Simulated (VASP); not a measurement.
# TeRhSe in VASP: further runs

TeRhSe is run at these levels: RPBE; tasks: single point, relaxation of cell and atoms.

Program: VASP 6.6.1. These are calculated values, not measurements. Logs are shortened: lines on timing, memory, paths and dates and some standing lists are left out, and cuts for length are marked.

## Step 1: The cell of the first run

The cell holds a slab with vacuum, 3 atoms: a = 3.693 Å, b = 3.693 Å, c = 29.000 Å, α = 90.00°, β = 90.00°, γ = 120.00°.

## Step 2: Single point, RPBE

INCAR

```
SYSTEM = TeRhSe
  ALGO = Normal
  DIPOL = 0.5 0.5 0.322
  EDIFF = 1E-6
  ENCUT = 520
  GGA = RP
  IDIPOL = 3
  ISIF = 2
  ISMEAR = -1
  LASPH = .TRUE.
  LCHARG = .FALSE.
  LDIPOL = .TRUE.
  LREAL = .FALSE.
  LWAVE = .FALSE.
  NBANDS = 20
  NELM = 60
  PREC = Accurate
  SIGMA = 0.05
```

KPOINTS

```
k-points
0
G
  7 7 1
  0 0 0
```

POSCAR

```
TeRhSe
1.0
    3.6931287271      0.0000000000      0.0000000000
   -1.8465643635      3.1983432971      0.0000000000
    0.0000000000      0.0000000000     29.0003304310
Te Rh Se
1 1 1
Direct
    0.6666666667      0.3333333333      0.2687678644
    0.3333333333      0.6666666667      0.3274728872
    0.0000000000      0.0000000000      0.3712482247
```

Potentials or basis: VASP PAW PBE potentials, release 64 (Te, Rh_pv, Se).

Run with:

```console
$ cat potpaw_PBE.64/Te/POTCAR potpaw_PBE.64/Rh_pv/POTCAR potpaw_PBE.64/Se/POTCAR > POTCAR
$ mpirun -np 1 vasp_std > vasp.out
```

OUTCAR:

```text
SYSTEM = TeRhSe
   EDIFF = 1E-6
   ENCUT = 520
   GGA = RP
   ISIF = 2
   ISMEAR = -1
   LASPH = .TRUE.
   LREAL = .FALSE.
   NELM = 60
   PREC = Accurate

 ion  position               nearest neighbor table
   1  0.667  0.333  0.269-   2 2.73   2 2.73   2 2.73
   2  0.333  0.667  0.327-   3 2.48   3 2.48   3 2.48   1 2.73   1 2.73   1 2.73
   3  0.000  0.000  0.371-   2 2.48   2 2.48   2 2.48

  LATTYP: Found a hexagonal cell.
 ALAT       =     3.6931287271
 C/A-ratio  =     7.8525100461

  Lattice vectors:

 A1 = (   3.6931287271,   0.0000000000,   0.0000000000)
 A2 = (  -1.8465643635,   3.1983432971,   0.0000000000)
 A3 = (   0.0000000000,   0.0000000000,  29.0003304310)

Analysis of symmetry for initial positions (statically):
=====================================================================
 Subroutine PRICEL returns:
 Original cell was already a primitive cell.

 Routine SETGRP: Setting up the symmetry group for a
 hexagonal supercell.

 Subroutine GETGRP returns: Found  6 space group operations
 (whereof  6 operations were pure point group operations)
 out of a pool of 24 trial point group operations.

The static configuration has the point symmetry C_3v.

Analysis of symmetry for dynamics (positions and initial velocities):
=====================================================================
 Subroutine PRICEL returns:
 Original cell was already a primitive cell.

 Routine SETGRP: Setting up the symmetry group for a
 hexagonal supercell.

 Subroutine GETGRP returns: Found  6 space group operations
 (whereof  6 operations were pure point group operations)
 out of a pool of 24 trial point group operations.

The dynamic configuration has the point symmetry C_3v.

 Subroutine INISYM returns: Found  6 space group operations
 (whereof  6 operations are pure point group operations),
 and found     1 'primitive' translations

----------------------------------------------------------------------------------------

                                     Primitive cell

  volume of cell :     342.5488

  direct lattice vectors                    reciprocal lattice vectors
     3.693128727  0.000000000  0.000000000     0.270773123  0.156330936  0.000000000
    -1.846564363  3.198343297  0.000000000     0.000000000  0.312661871  0.000000000
     0.000000000  0.000000000 29.000330431     0.000000000  0.000000000  0.034482366

  length of vectors
     3.693128727  3.693128727 29.000330431     0.312661871  0.312661871  0.034482366

  position of ions in fractional coordinates (direct lattice)
     0.666666667  0.333333333  0.268767864
     0.333333333  0.666666667  0.327472887
     0.000000000  0.000000000  0.371248225

  ion indices of the primitive-cell ions
   primitive index   ion index
                 1           1
                 2           2
                 3           3

----------------------------------------------------------------------------------------

 KPOINTS: k-points

Automatic generation of k-mesh.
 Grid dimensions read from file:
 generate k-points for:    7    7    1

 Generating k-lattice:

  Cartesian coordinates                     Fractional coordinates (reciprocal lattice)
     0.038681875  0.022332991  0.000000000     0.142857143  0.000000000  0.000000000
     0.000000000  0.044665982  0.000000000     0.000000000  0.142857143  0.000000000
     0.000000000  0.000000000  0.034482366     0.000000000  0.000000000  1.000000000

  Length of vectors
     0.044665982  0.044665982  0.034482366

  Shift w.r.t. Gamma in fractional coordinates (k-lattice)
     0.000000000  0.000000000  0.000000000

 Subroutine IBZKPT returns following result:
 ===========================================

 Found      8 irreducible k-points:

 Following reciprocal coordinates:
            Coordinates               Weight
  0.000000  0.000000  0.000000      1.000000
  0.142857  0.000000  0.000000      6.000000
  0.285714  0.000000  0.000000      6.000000
  0.428571  0.000000  0.000000      6.000000
  0.142857  0.142857  0.000000      6.000000
  0.285714  0.142857  0.000000     12.000000
  0.428571  0.142857  0.000000      6.000000
  0.285714  0.285714  0.000000      6.000000
   k-points           NKPTS =      8   k-points in BZ     NKDIM =      8   number of bands    NBANDS=     20
   number of dos      NEDOS =    301   number of ions     NIONS =      3
   total plane-waves  NPLWV = 169344
   dimension x,y,z NGX =    28 NGY =   28 NGZ =  216
   dimension x,y,z NGXF=    56 NGYF=   56 NGZF=  432
   ions per type =               1   1   1
   NGX,Y,Z   is equivalent  to a cutoff of  12.60, 12.60, 12.38 a.u.
   NGXF,Y,Z  is equivalent  to a cutoff of  25.21, 25.21, 24.76 a.u.
 SYSTEM =  TeRhSe
   PREC   = accura    normal or accurate (medium, high low for compatibility)
   ISTART =      0    job   : 0-new  1-cont  2-samecut
   ICHARG =      2    charge: 1-file 2-atom 10-const
   ISPIN  =      1    spin polarized calculation?
   LNONCOLLINEAR =      F non collinear calculations
   LSORBIT =      F    spin-orbit coupling
   LASPH  =      T    aspherical Exc in radial PAW
   ENCUT  =  520.0 eV  38.22 Ry    6.18 a.u.   6.87  6.87 53.92*2*pi/ulx,y,z
   NELM   =     60;   NELMIN=  2; NELMDL= -5     # of ELM steps
   EDIFF  = 0.1E-05   stopping-criterion for ELM
   LREAL  =      F    real-space projection
   EDIFFG = 0.1E-04   stopping-criterion for IOM
   NSW    =      0    number of steps for IOM
   IBRION =     -1    ionic relax: 0-MD 1-quasi-New 2-CG
   NFREE  =      0    steps in history (QN), initial steepest desc. (CG)
   ISIF   =      2    stress and relaxation
   ISYM   =      2    0-nonsym 1-usesym 2-fastsym
   POTIM  = 0.5000    time-step for ionic-motion
   TEBEG  =    0.0;   TEEND  =   0.0 temperature during run
   PSTRESS=    0.0 pullay stress
   NELECT =      27.0000    total number of electrons
   NUPDOWN=      -1.0000    fix difference up-down
   EMIN   =  10.00;   EMAX   =-10.00  energy-range for DOS
   EFERMI =   0.00;   METHOD = LEGACY
   ISMEAR =    -1;   SIGMA  =   0.05  broadening in eV -4-tet -1-fermi 0-gaus
   EFERMI_NEDOS =   21; number of points for ismear=-14 and -15
   IALGO  =     38    algorithm
   IMIX   =      4    mixing-type and parameters
     AMIX     =   0.40;   BMIX     =  1.00
     AMIX_MAG =   1.60;   BMIX_MAG =  1.00
  volume/ion in A,a.u.               =     114.18       770.54
  Fermi-wavevector in a.u.,A,eV,Ry     =   0.701922  1.326439  6.703508  0.492694
  Thomas-Fermi vector in A             =   1.786480
   LORBIT       =      0    0 simple, 1 ext, 2 COOP (PROOUT), +10 PAW based schemes
   GGA     = RP    functional components
   LHFCALC =     F    Hartree Fock is set to
   AEXX    =    0.0000 exact exchange contribution
   IVDW    =     0    specifies the selected vdW correction
   LEPSILON=     F    determine dielectric tensor
   LRPA    =     F    only Hartree local field effects (RPA)
 non-spin polarized calculation
  energy-cutoff  :      520.00
  volume of cell :      342.55
 maximum number of plane-waves:      9243
 NGX is ok and might be reduce to    28
   NGX = 13   NGY = 13   NGZ =107

 dipolmoment           0.000000      0.000000     -0.000020 electrons x Angstroem

 number of electron      26.9999999 magnetization

 dipolmoment           0.000000      0.000000      0.017476 electrons x Angstroem

 Free energy of the ion-electron system (eV)
  ---------------------------------------------------
  ext. energy  EPLUGINS =         0.00000000
  ---------------------------------------------------
  free energy    TOTEN  =       -13.56039471 eV

  energy without entropy =      -13.54630556  energy(sigma->0) =      -13.55335013

 E-fermi :  -2.6537     XC(G=0):  -2.5278

 val. band max:       -2.7959346294   @ k =   0.2857   0.1429   0.0000
 cond. band min:      -2.6255321355   @ k =   0.2857   0.0000   0.0000
 fundamental gap:      0.1704024940
 Fermi energy:        -2.6537080461

 k-point     1 :       0.0000    0.0000    0.0000
  band No.  band energies     occupation
      1     -48.8454      2.00000
      2     -48.8177      2.00000
      3     -48.8177      2.00000
      4     -16.1794      2.00000
      5     -14.3301      2.00000
      6      -7.4383      2.00000
[... 12 lines left out ...]
     19       2.3189      0.00000
     20       2.7349      0.00000

 k-point     2 :       0.1429    0.0000    0.0000
  band No.  band energies     occupation
      1     -48.8448      2.00000
      2     -48.8212      2.00000
      3     -48.8185      2.00000
      4     -16.0209      2.00000
      5     -14.1951      2.00000
      6      -7.2265      2.00000
[... 12 lines left out ...]
     19       2.6359      0.00000
     20       3.0598      0.00000

 k-point     3 :       0.2857    0.0000    0.0000
  band No.  band energies     occupation
      1     -48.8434      2.00000
      2     -48.8291      2.00000
      3     -48.8205      2.00000
      4     -15.6537      2.00000
      5     -13.8116      2.00000
      6      -7.2522      2.00000
[... 12 lines left out ...]
     19       3.3599      0.00000
     20       3.5385      0.00000

 k-point     4 :       0.4286    0.0000    0.0000
  band No.  band energies     occupation
      1     -48.8423      2.00000
      2     -48.8354      2.00000
      3     -48.8220      2.00000
      4     -15.3566      2.00000
      5     -13.3559      2.00000
      6      -7.9426      2.00000
[... 12 lines left out ...]
     19       3.9784      0.00000
     20       4.2659      0.00000

 k-point     5 :       0.1429    0.1429    0.0000
  band No.  band energies     occupation
      1     -48.8438      2.00000
      2     -48.8264      2.00000
      3     -48.8204      2.00000
      4     -15.7573      2.00000
      5     -13.9333      2.00000
      6      -7.1212      2.00000
[... 12 lines left out ...]
     19       3.2397      0.00000
     20       3.6243      0.00000

 k-point     6 :       0.2857    0.1429    0.0000
  band No.  band energies     occupation
      1     -48.8425      2.00000
      2     -48.8326      2.00000
      3     -48.8231      2.00000
      4     -15.4261      2.00000
      5     -13.4825      2.00000
      6      -7.3821      2.00000
[... 12 lines left out ...]
     19       3.9057      0.00000
     20       4.4297      0.00000

 k-point     7 :       0.4286    0.1429    0.0000
  band No.  band energies     occupation
      1     -48.8420      2.00000
      2     -48.8352      2.00000
      3     -48.8244      2.00000
      4     -15.2815      2.00000
      5     -13.2025      2.00000
      6      -7.9169      2.00000
[... 12 lines left out ...]
     19       4.7451      0.00000
     20       4.9208      0.00000

 k-point     8 :       0.2857    0.2857    0.0000
  band No.  band energies     occupation
      1     -48.8418      2.00000
      2     -48.8328      2.00000
      3     -48.8278      2.00000
      4     -15.2524      2.00000
      5     -13.1391      2.00000
      6      -7.4050      2.00000
[... 12 lines left out ...]
     19       4.8583      0.00000
     20       5.2118      0.00000

------------------------ aborting loop because EDIFF is reached ----------------------------------------

 vacuum level on the upper side and lower side of the slab       (xc-potential included)         0.125        -0.138

  FORCE on cell =-STRESS in cart. coord.  units (eV):
  Direction    XX          YY          ZZ          XY          YZ          ZX
  --------------------------------------------------------------------------------------
  -------------------------------------------------------------------------------------
  Total       -0.0397898     -0.0397898     -0.0262923     -0.0000000     -0.0000000     -0.0000000
  in kB       -0.1861056     -0.1861056     -0.1229752     -0.0000000     -0.0000000     -0.0000000
  external PRESSURE =      -0.1650621 kB  Pullay stress =       0.0000000 kB

 VOLUME and BASIS-vectors are now :
 -----------------------------------------------------------------------------
  energy-cutoff  :      520.00
  volume of cell :      342.55
      direct lattice vectors                 reciprocal lattice vectors
     3.693128727  0.000000000  0.000000000     0.270773123  0.156330936  0.000000000
    -1.846564363  3.198343297  0.000000000     0.000000000  0.312661871  0.000000000
     0.000000000  0.000000000 29.000330431     0.000000000  0.000000000  0.034482366

 POSITION                                       TOTAL-FORCE (eV/Angst)
 -----------------------------------------------------------------------------------
      1.84656      1.06611      7.79436        -0.000000      0.000000      0.017136
     -0.00000      2.13223      9.49682        -0.000000     -0.000000     -0.028933
      0.00000      0.00000     10.76632         0.000000      0.000000      0.011797
 -----------------------------------------------------------------------------------
    total drift:                                0.000000     -0.000000     -0.000221

  FREE ENERGIE OF THE ION-ELECTRON SYSTEM (eV)
  ---------------------------------------------------
  free  energy   TOTEN  =       -13.5603947101 eV

  energy  without entropy=      -13.5463055564  energy(sigma->0) =      -13.55335013

 vacuum level on the upper side and lower side of the slab         2.439         2.172
```

It took 65 s on 1 thread of AMD EPYC 9R45 (Zen 5), shared host; peak memory 0.42 GiB.

What came out:

* Free energy: -13.5604 eV
* Largest force: 0.029 eV/Å

Forces in eV/Å, atoms in the order of the input:
```
Te   0.000  0.000  0.017
Rh   0.000  0.000 -0.029
Se   0.000  0.000  0.012
```

Caveat: the PAW data sets were made with another functional, which shifts forces and pressure a little; spin-orbit coupling is left out, which moves the levels of the heavy elements.

(Part 1 of 2 ends here.)
